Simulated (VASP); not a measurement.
# LaMg (Pm-3m) in VASP: settings compared

Aim: see how the results for LaMg move with the level of theory and the settings. Levels: PBEsol, BLYP, LDA, r2SCAN. Tasks: single point.

Everything below comes from runs of VASP 6.6.1. Logs are shortened: lines on timing, memory, paths and dates and some standing lists are left out, and cuts for length are marked.

## Step 1: The cell of the first run

It takes space group Pm-3m (No. 221, cubic). Conventional cell: a = 3.965 Å, b = 3.965 Å, c = 3.965 Å, α = 90.00°, β = 90.00°, γ = 90.00°. La (site symmetry m-3m) has 8 Mg at 3.43 Å and 6 La at 3.96 Å within 4.5 Å. Within 4.5 Å of Mg (site symmetry m-3m) lie 8 La at 3.43 Å and 6 Mg at 3.96 Å.

## Step 2: Single point, PBEsol

INCAR

```
SYSTEM = LaMg
PREC = Accurate ; ENCUT = 520
EDIFF = 1E-6 ; ISMEAR = -1
SIGMA = 0.15 ; LREAL = .FALSE.
LASPH = .TRUE. ; NELM = 60
ALGO = Normal ; ISIF = 2
LWAVE = .FALSE. ; LCHARG = .FALSE.
GGA = PS ; NBANDS = 14
```

KPOINTS

```
regular mesh
0
G
  9 9 9
  0 0 0
```

POSCAR

```
LaMg
1.0
    3.9650000000      0.0000000000      0.0000000000
    0.0000000000      3.9650000000      0.0000000000
    0.0000000000      0.0000000000      3.9650000000
La Mg
1 1
Direct
    0.5000000000      0.5000000000      0.5000000000
    0.0000000000      0.0000000000      0.0000000000
```

Potentials or basis: VASP PAW PBE potentials, release 64 (La, Mg).

On the command line:

```sh
cat potpaw_PBE.64/La/POTCAR potpaw_PBE.64/Mg/POTCAR > POTCAR
mpirun -np 1 vasp_std > vasp.out
```

OUTCAR:

```text
SYSTEM = LaMg
   PREC = Accurate
   ENCUT = 520
   EDIFF = 1E-6
   ISMEAR = -1
   LREAL = .FALSE.
   LASPH = .TRUE.
   NELM = 60
   ISIF = 2
   GGA = PS

 ion  position               nearest neighbor table
   1  0.500  0.500  0.500-   2 3.43   2 3.43   2 3.43   2 3.43   2 3.43   2 3.43   2 3.43   2 3.43

   2  0.000  0.000  0.000-   1 3.43   1 3.43   1 3.43   1 3.43   1 3.43   1 3.43   1 3.43   1 3.43

  LATTYP: Found a simple cubic cell.
 ALAT       =     3.9650000000

  Lattice vectors:

 A1 = (   3.9650000000,   0.0000000000,   0.0000000000)
 A2 = (   0.0000000000,   3.9650000000,   0.0000000000)
 A3 = (   0.0000000000,   0.0000000000,   3.9650000000)

Analysis of symmetry for initial positions (statically):
=====================================================================
 Subroutine PRICEL returns:
 Original cell was already a primitive cell.

 Routine SETGRP: Setting up the symmetry group for a
 simple cubic supercell.

 Subroutine GETGRP returns: Found 48 space group operations
 (whereof 48 operations were pure point group operations)
 out of a pool of 48 trial point group operations.

The static configuration has the point symmetry O_h .

Analysis of symmetry for dynamics (positions and initial velocities):
=====================================================================
 Subroutine PRICEL returns:
 Original cell was already a primitive cell.

 Routine SETGRP: Setting up the symmetry group for a
 simple cubic supercell.

 Subroutine GETGRP returns: Found 48 space group operations
 (whereof 48 operations were pure point group operations)
 out of a pool of 48 trial point group operations.

The dynamic configuration has the point symmetry O_h .

 Subroutine INISYM returns: Found 48 space group operations
 (whereof 48 operations are pure point group operations),
 and found     1 'primitive' translations

----------------------------------------------------------------------------------------

                                     Primitive cell

  volume of cell :      62.3347

  direct lattice vectors                    reciprocal lattice vectors
     3.965000000  0.000000000  0.000000000     0.252206810  0.000000000  0.000000000
     0.000000000  3.965000000  0.000000000     0.000000000  0.252206810  0.000000000
     0.000000000  0.000000000  3.965000000     0.000000000  0.000000000  0.252206810

  length of vectors
     3.965000000  3.965000000  3.965000000     0.252206810  0.252206810  0.252206810

  position of ions in fractional coordinates (direct lattice)
     0.500000000  0.500000000  0.500000000
     0.000000000  0.000000000  0.000000000

  ion indices of the primitive-cell ions
   primitive index   ion index
                 1           1
                 2           2

----------------------------------------------------------------------------------------

 KPOINTS: regular mesh

Automatic generation of k-mesh.
 Grid dimensions read from file:
 generate k-points for:    9    9    9

 Generating k-lattice:

  Cartesian coordinates                     Fractional coordinates (reciprocal lattice)
     0.028022979  0.000000000  0.000000000     0.111111111  0.000000000  0.000000000
     0.000000000  0.028022979  0.000000000     0.000000000  0.111111111  0.000000000
     0.000000000  0.000000000  0.028022979     0.000000000  0.000000000  0.111111111

  Length of vectors
     0.028022979  0.028022979  0.028022979

  Shift w.r.t. Gamma in fractional coordinates (k-lattice)
     0.000000000  0.000000000  0.000000000

 Subroutine IBZKPT returns following result:
 ===========================================

 Found     35 irreducible k-points:

 Following reciprocal coordinates:
            Coordinates               Weight
  0.000000  0.000000  0.000000      1.000000
  0.111111  0.000000  0.000000      6.000000
  0.222222  0.000000  0.000000      6.000000
  0.333333  0.000000  0.000000      6.000000
  0.444444  0.000000  0.000000      6.000000
  0.111111  0.111111  0.000000     12.000000
[... 16 lines left out ...]
  0.333333  0.333333  0.111111     24.000000
  0.444444  0.333333  0.111111     48.000000
 [... further k-points ...]
   k-points           NKPTS =     35   k-points in BZ     NKDIM =     35   number of bands    NBANDS=     14
   number of dos      NEDOS =    301   number of ions     NIONS =      2
   total plane-waves  NPLWV =  27000
   dimension x,y,z NGX =    30 NGY =   30 NGZ =   30
   dimension x,y,z NGXF=    60 NGYF=   60 NGZF=   60
   ions per type =               1   1
   NGX,Y,Z   is equivalent  to a cutoff of  12.58, 12.58, 12.58 a.u.
   NGXF,Y,Z  is equivalent  to a cutoff of  25.16, 25.16, 25.16 a.u.
 SYSTEM =  LaMg
   PREC   = accura    normal or accurate (medium, high low for compatibility)
   ISTART =      0    job   : 0-new  1-cont  2-samecut
   ICHARG =      2    charge: 1-file 2-atom 10-const
   ISPIN  =      1    spin polarized calculation?
   LNONCOLLINEAR =      F non collinear calculations
   LSORBIT =      F    spin-orbit coupling
   LASPH  =      T    aspherical Exc in radial PAW
   ENCUT  =  520.0 eV  38.22 Ry    6.18 a.u.   7.37  7.37  7.37*2*pi/ulx,y,z
   NELM   =     60;   NELMIN=  2; NELMDL= -5     # of ELM steps
   EDIFF  = 0.1E-05   stopping-criterion for ELM
   LREAL  =      F    real-space projection
[... 7 lines left out ...]
   TEBEG  =    0.0;   TEEND  =   0.0 temperature during run
   PSTRESS=    0.0 pullay stress
   NELECT =      13.0000    total number of electrons
   NUPDOWN=      -1.0000    fix difference up-down
   EMIN   =  10.00;   EMAX   =-10.00  energy-range for DOS
   EFERMI =   0.00;   METHOD = LEGACY
   ISMEAR =    -1;   SIGMA  =   0.15  broadening in eV -4-tet -1-fermi 0-gaus
   EFERMI_NEDOS =   21; number of points for ismear=-14 and -15
   IALGO  =     38    algorithm
   IMIX   =      4    mixing-type and parameters
     AMIX     =   0.40;   BMIX     =  1.00
     AMIX_MAG =   1.60;   BMIX_MAG =  1.00
  volume/ion in A,a.u.               =      31.17       210.33
  Fermi-wavevector in a.u.,A,eV,Ry     =   0.970836  1.834615 12.823811  0.942523
  Thomas-Fermi vector in A             =   2.101004
   LORBIT       =      0    0 simple, 1 ext, 2 COOP (PROOUT), +10 PAW based schemes
   GGA     = PS    functional components
   LHFCALC =     F    Hartree Fock is set to
   AEXX    =    0.0000 exact exchange contribution
   IVDW    =     0    specifies the selected vdW correction
   LEPSILON=     F    determine dielectric tensor
   LRPA    =     F    only Hartree local field effects (RPA)
 non-spin polarized calculation
  energy-cutoff  :      520.00
  volume of cell :       62.33
 maximum number of plane-waves:      1743
 NGX is ok and might be reduce to    30
   NGX = 15   NGY = 15   NGZ = 15

 number of electron      12.9999998 magnetization

 Free energy of the ion-electron system (eV)
  ---------------------------------------------------
  ext. energy  EPLUGINS =         0.00000000
  ---------------------------------------------------
  free energy    TOTEN  =        -7.32255931 eV

  energy without entropy =       -7.16786512  energy(sigma->0) =       -7.24521222

 E-fermi :   5.3590     XC(G=0):  -9.1127

 val. band max:        5.3100384335   @ k =   0.3333   0.0000   0.0000
 cond. band min:       5.3869972398   @ k =   0.2222   0.2222   0.1111
 fundamental gap:      0.0769588063
 Fermi energy:         5.3589865593

 k-point     1 :       0.0000    0.0000    0.0000
  band No.  band energies     occupation
      1     -27.5201      2.00000
      2     -10.9778      2.00000
      3     -10.9778      2.00000
      4     -10.9778      2.00000
      5       0.5695      2.00000
      6       4.7949      1.95450
      7       4.7949      1.95450
      8       7.0663      0.00002
      9       7.0663      0.00002
     10       7.0663      0.00002
     11       7.1508      0.00001
     12       7.1508      0.00001
     13       7.1508      0.00001
     14       7.3311      0.00000

 k-point     2 :       0.1111    0.0000    0.0000
  band No.  band energies     occupation
      1     -27.5161      2.00000
      2     -11.0401      2.00000
      3     -10.9723      2.00000
      4     -10.9723      2.00000
      5       0.7380      2.00000
      6       4.8622      1.92969
      7       4.8802      1.92108
      8       6.9958      0.00004
      9       7.0540      0.00002
     10       7.0540      0.00002
     11       7.1277      0.00002
     12       7.1511      0.00001
     13       7.1511      0.00001
     14       7.3203      0.00000

 k-point     3 :       0.2222    0.0000    0.0000
  band No.  band energies     occupation
      1     -27.5058      2.00000
      2     -11.1931      2.00000
      3     -10.9583      2.00000
      4     -10.9583      2.00000
      5       1.2071      2.00000
      6       4.9293      1.89210
      7       5.0503      1.77356
      8       6.8673      0.00009
      9       6.9929      0.00004
     10       6.9929      0.00004
     11       7.0556      0.00002
     12       7.1538      0.00001
     13       7.1538      0.00001
     14       7.2944      0.00000

 k-point     4 :       0.3333    0.0000    0.0000
  band No.  band energies     occupation
      1     -27.4941      2.00000
      2     -11.3598      2.00000
      3     -10.9423      2.00000
      4     -10.9423      2.00000
      5       1.8977      2.00000
      6       4.4957      1.99369
      7       5.3100      1.16173
      8       6.8309      0.00011
      9       6.8309      0.00011
     10       6.9237      0.00006
     11       6.9355      0.00005
     12       7.1593      0.00001
     13       7.1593      0.00001
     14       7.2674      0.00001

 k-point     5 :       0.4444    0.0000    0.0000
  band No.  band energies     occupation
      1     -27.4864      2.00000
      2     -11.4647      2.00000
      3     -10.9318      2.00000
      4     -10.9318      2.00000
      5       2.7256      2.00000
      6       3.6761      1.99997
      7       5.5269      0.49222
      8       6.6629      0.00034
      9       6.6629      0.00034
     10       6.8143      0.00012
     11       7.0397      0.00003
[... 276 lines left out ...]
 k-point    22 :       0.4444    0.2222    0.1111
  band No.  band energies     occupation
      1     -27.4688      2.00000
      2     -11.4234      2.00000
      3     -11.1261      2.00000
      4     -10.9695      2.00000
      5       2.9239      2.00000
      6       4.0629      1.99965
      7       5.5103      0.53449
      8       6.1487      0.01029
      9       6.8992      0.00007
     10       7.0436      0.00003
     11       7.0942      0.00002
     12       7.2307      0.00001
     13       7.2654      0.00001
     14       7.4041      0.00000

 k-point    23 :       0.3333    0.3333    0.1111
  band No.  band energies     occupation
      1     -27.4649      2.00000
      2     -11.3047      2.00000
      3     -11.2901      2.00000
      4     -10.9641      2.00000
      5       2.6701      2.00000
      6       4.5373      1.99168
      7       5.5316      0.48066
      8       6.2734      0.00449
      9       6.8061      0.00013
     10       6.9614      0.00005
     11       7.1032      0.00002
     12       7.2499      0.00001
     13       7.2847      0.00001
     14       7.4032      0.00000

 k-point    24 :       0.4444    0.3333    0.1111
  band No.  band energies     occupation
      1     -27.4575      2.00000
      2     -11.3970      2.00000
      3     -11.2812      2.00000
      4     -10.9532      2.00000
      5       2.7906      2.00000
      6       4.5572      1.99050
      7       5.4423      0.72935
      8       6.1811      0.00830
      9       6.9449      0.00005
     10       7.0430      0.00003
     11       7.0845      0.00002
     12       7.2733      0.00001
     13       7.3117      0.00000
     14       7.4296      0.00000

 [... further k-points ...]
[... 5 lines left out ...]
  --------------------------------------------------------------------------------------
  -------------------------------------------------------------------------------------
  Total       -0.4755593     -0.4755593     -0.4755593     -0.0000000      0.0000000     -0.0000000
  in kB      -12.2232217    -12.2232217    -12.2232217     -0.0000000      0.0000000     -0.0000000
  external PRESSURE =     -12.2232217 kB  Pullay stress =       0.0000000 kB

 VOLUME and BASIS-vectors are now :
 -----------------------------------------------------------------------------
  energy-cutoff  :      520.00
  volume of cell :       62.33
      direct lattice vectors                 reciprocal lattice vectors
     3.965000000  0.000000000  0.000000000     0.252206810  0.000000000  0.000000000
     0.000000000  3.965000000  0.000000000     0.000000000  0.252206810  0.000000000
     0.000000000  0.000000000  3.965000000     0.000000000  0.000000000  0.252206810

 POSITION                                       TOTAL-FORCE (eV/Angst)
 -----------------------------------------------------------------------------------
      1.98250      1.98250      1.98250         0.000000      0.000000      0.000000
      0.00000      0.00000      0.00000         0.000000      0.000000      0.000000
 -----------------------------------------------------------------------------------
    total drift:                                0.000000      0.000000     -0.000000

  FREE ENERGIE OF THE ION-ELECTRON SYSTEM (eV)
  ---------------------------------------------------
  free  energy   TOTEN  =        -7.3225593147 eV

  energy  without entropy=       -7.1678651192  energy(sigma->0) =       -7.24521222
```

It took 36 s on 1 thread of Intel Xeon 8259CL, shared host; peak memory 0.2 GiB.

Results:

```
Free energy            : -7.3226 eV
Pressure               : -1.2 GPa
Band gap on the k mesh : zero (an odd number of electrons rules out a gap without spin polarisation)
```

Levels at points of the mesh, in eV from the Fermi level:
```tsv
k point	band 3	band 4	band 5	band 6	band 7	band 8	band 9	band 10	band 11	band 12
(0.00, 0.00, 0.00)	-16.34	-16.34	-4.79	-0.56	-0.56	1.71	1.71	1.71	1.79	1.79
```

Caveat: the PAW data sets were made with another functional, which shifts forces and pressure a little; spin-orbit coupling is left out, which moves the levels of the heavy elements.

## Step 3: Single point, BLYP

INCAR

```
SYSTEM = LaMg
  AGGAC = 1.0
  AGGAX = 1.0
  ALDAC = 0.0
  ALDAX = 1.0
  ALGO = Normal
  EDIFF = 1E-6
  ENCUT = 520
  GGA = B5
  ISIF = 2
  ISMEAR = -1
  LASPH = .TRUE.
  LCHARG = .FALSE.
  LREAL = .FALSE.
  LWAVE = .FALSE.
  NBANDS = 14
  NELM = 60
  PREC = Accurate
  SIGMA = 0.15
```

KPOINTS

```
k-points
0
G
  9 9 9
  0 0 0
```

POSCAR is that of step 2.

Potentials or basis: VASP PAW PBE potentials, release 64 (La, Mg).

On the command line:

```sh
cat potpaw_PBE.64/La/POTCAR potpaw_PBE.64/Mg/POTCAR > POTCAR
mpirun -np 1 vasp_std > vasp.out
```

Wall time 52 s (1 thread of Intel Xeon 8259CL, shared host); peak memory 0.2 GiB.

Results (log left out):

| Item | Value |
| --- | --- |
| Free energy | -5.0191 eV |
| Pressure | 1.7 GPa |
| Band gap on the k mesh | zero (an odd number of electrons rules out a gap without spin polarisation) |

Levels at points of the mesh, in eV from the Fermi level:
```
           k point  band 5  band 6  band 7  band 8  band 9  band 10
(0.00, 0.00, 0.00)   -4.78   -0.53   -0.53    1.45    1.45     1.45
```

Caveat: the PAW data sets were made with another functional, which shifts forces and pressure a little; spin-orbit coupling is left out, which moves the levels of the heavy elements.

## Step 4: Single point, LDA

INCAR

```
  ALGO = Normal
  EDIFF = 1E-7
  ENCUT = 520
  GGA = CA
  ISIF = 2
  ISMEAR = -1
  LASPH = True
  LCHARG = False
  LREAL = False
  LWAVE = False
  NBANDS = 14
  NELM = 60
  PREC = Accurate
  SIGMA = 0.15
```

KPOINTS

```
k-points
0
Gamma
  9 9 9
```

POSCAR is that of step 3.

Potentials or basis: VASP PAW LDA potentials, release 64 (La, Mg).

On the command line:

```sh
cat potpaw_LDA.64/La/POTCAR potpaw_LDA.64/Mg/POTCAR > POTCAR
mpirun -np 1 vasp_std > vasp.out
```

It took 29 s on 1 thread of Intel Xeon 8259CL, shared host; peak memory 0.19 GiB.

It converged, with:

| Item | Value |
| --- | --- |
| Free energy | -7.6402 eV |
| Pressure | -2.8 GPa |
| Band gap on the k mesh | zero (an odd number of electrons rules out a gap without spin polarisation) |

Levels at points of the mesh, in eV from the Fermi level:
| k point | band 3 | band 4 | band 5 | band 6 | band 7 | band 8 | band 9 | band 10 | band 11 | band 12 |
| --- | --- | --- | --- | --- | --- | --- | --- | --- | --- | --- |
| (0.00, 0.00, 0.00) | -16.30 | -16.30 | -4.78 | -0.56 | -0.56 | 1.49 | 1.49 | 1.49 | 1.56 | 1.56 |

Caveat: spin-orbit coupling is left out, which moves the levels of the heavy elements.

## Step 5: Single point, r2SCAN

POSCAR is that of step 4.

INCAR.step1

```
SYSTEM = LaMg
PREC = Accurate
ENCUT = 520
ISMEAR = -1
SIGMA = 0.15
LREAL = .FALSE.
LASPH = .TRUE.
NELM = 80
NBANDS = 14
GGA = PE
ALGO = Normal
EDIFF = 1E-4
LWAVE = .TRUE.
LCHARG = .FALSE.
```

INCAR.step2

```
SYSTEM = LaMg
PREC = Accurate
ENCUT = 520
EDIFF = 1E-6
ISMEAR = -1
SIGMA = 0.15
LREAL = .FALSE.
LASPH = .TRUE.
NELM = 80
ALGO = Normal
ISIF = 2
LWAVE = .FALSE.
LCHARG = .FALSE.
METAGGA = R2SCAN
LMIXTAU = .TRUE.
NBANDS = 14
ISTART = 1
```

KPOINTS

```
Automatic mesh
0
G
  9 9 9
  0 0 0
```

Potentials or basis: VASP PAW PBE potentials, release 64 (La, Mg).

On the command line:

```sh
cat potpaw_PBE.64/La/POTCAR potpaw_PBE.64/Mg/POTCAR > POTCAR
cp INCAR.step1 INCAR
mpirun -np 1 vasp_std > vasp.out
cp INCAR.step2 INCAR
mpirun -np 1 vasp_std > vasp.out
```

Wall time 2.4 min (1 thread of Intel Xeon 8259CL, shared host); peak memory 0.21 GiB.

Results (log left out):

| Quantity | Value |
| --- | --- |
| Free energy | -34.2222 eV |
| Pressure | 0.5 GPa |
| Band gap on the k mesh | zero (an odd number of electrons rules out a gap without spin polarisation) |

Levels at points of the mesh, in eV from the Fermi level:
| k point | band 4 | band 5 | band 6 | band 7 | band 8 | band 9 |
| --- | --- | --- | --- | --- | --- | --- |
| (0.00, 0.00, 0.00) | -17.16 | -5.06 | -0.52 | -0.52 | 1.98 | 1.98 |

Caveat: the PAW data sets were made with another functional, which shifts forces and pressure a little; spin-orbit coupling is left out, which moves the levels of the heavy elements.

## Step 6: Summary

| level | potentials or basis | gap on the mesh (eV) | pressure (GPa) |
| --- | --- | --- | --- |
| PBEsol | VASP PAW PBE potentials, release 64 (La, Mg) | none | -1.2 |
| BLYP | VASP PAW PBE potentials, release 64 (La, Mg) | none | 1.7 |
| LDA | VASP PAW LDA potentials, release 64 (La, Mg) | none | -2.8 |
| r2SCAN | VASP PAW PBE potentials, release 64 (La, Mg) | none | 0.5 |

Alike in all rows: task single point; no spin polarisation; cell as given; k mesh 9 × 9 × 9; cutoff (eV) 520; smearing fermi-dirac 0.15 eV.

Caveats: spin-orbit coupling is left out, which moves the levels of the heavy elements; the PAW data sets were made with another functional, which shifts forces and pressure a little (at least some runs).

Absolute energies hang on the potentials; compare differences alone.

The gap in the log of VASP goes by the Fermi energy; the results here count the filled bands.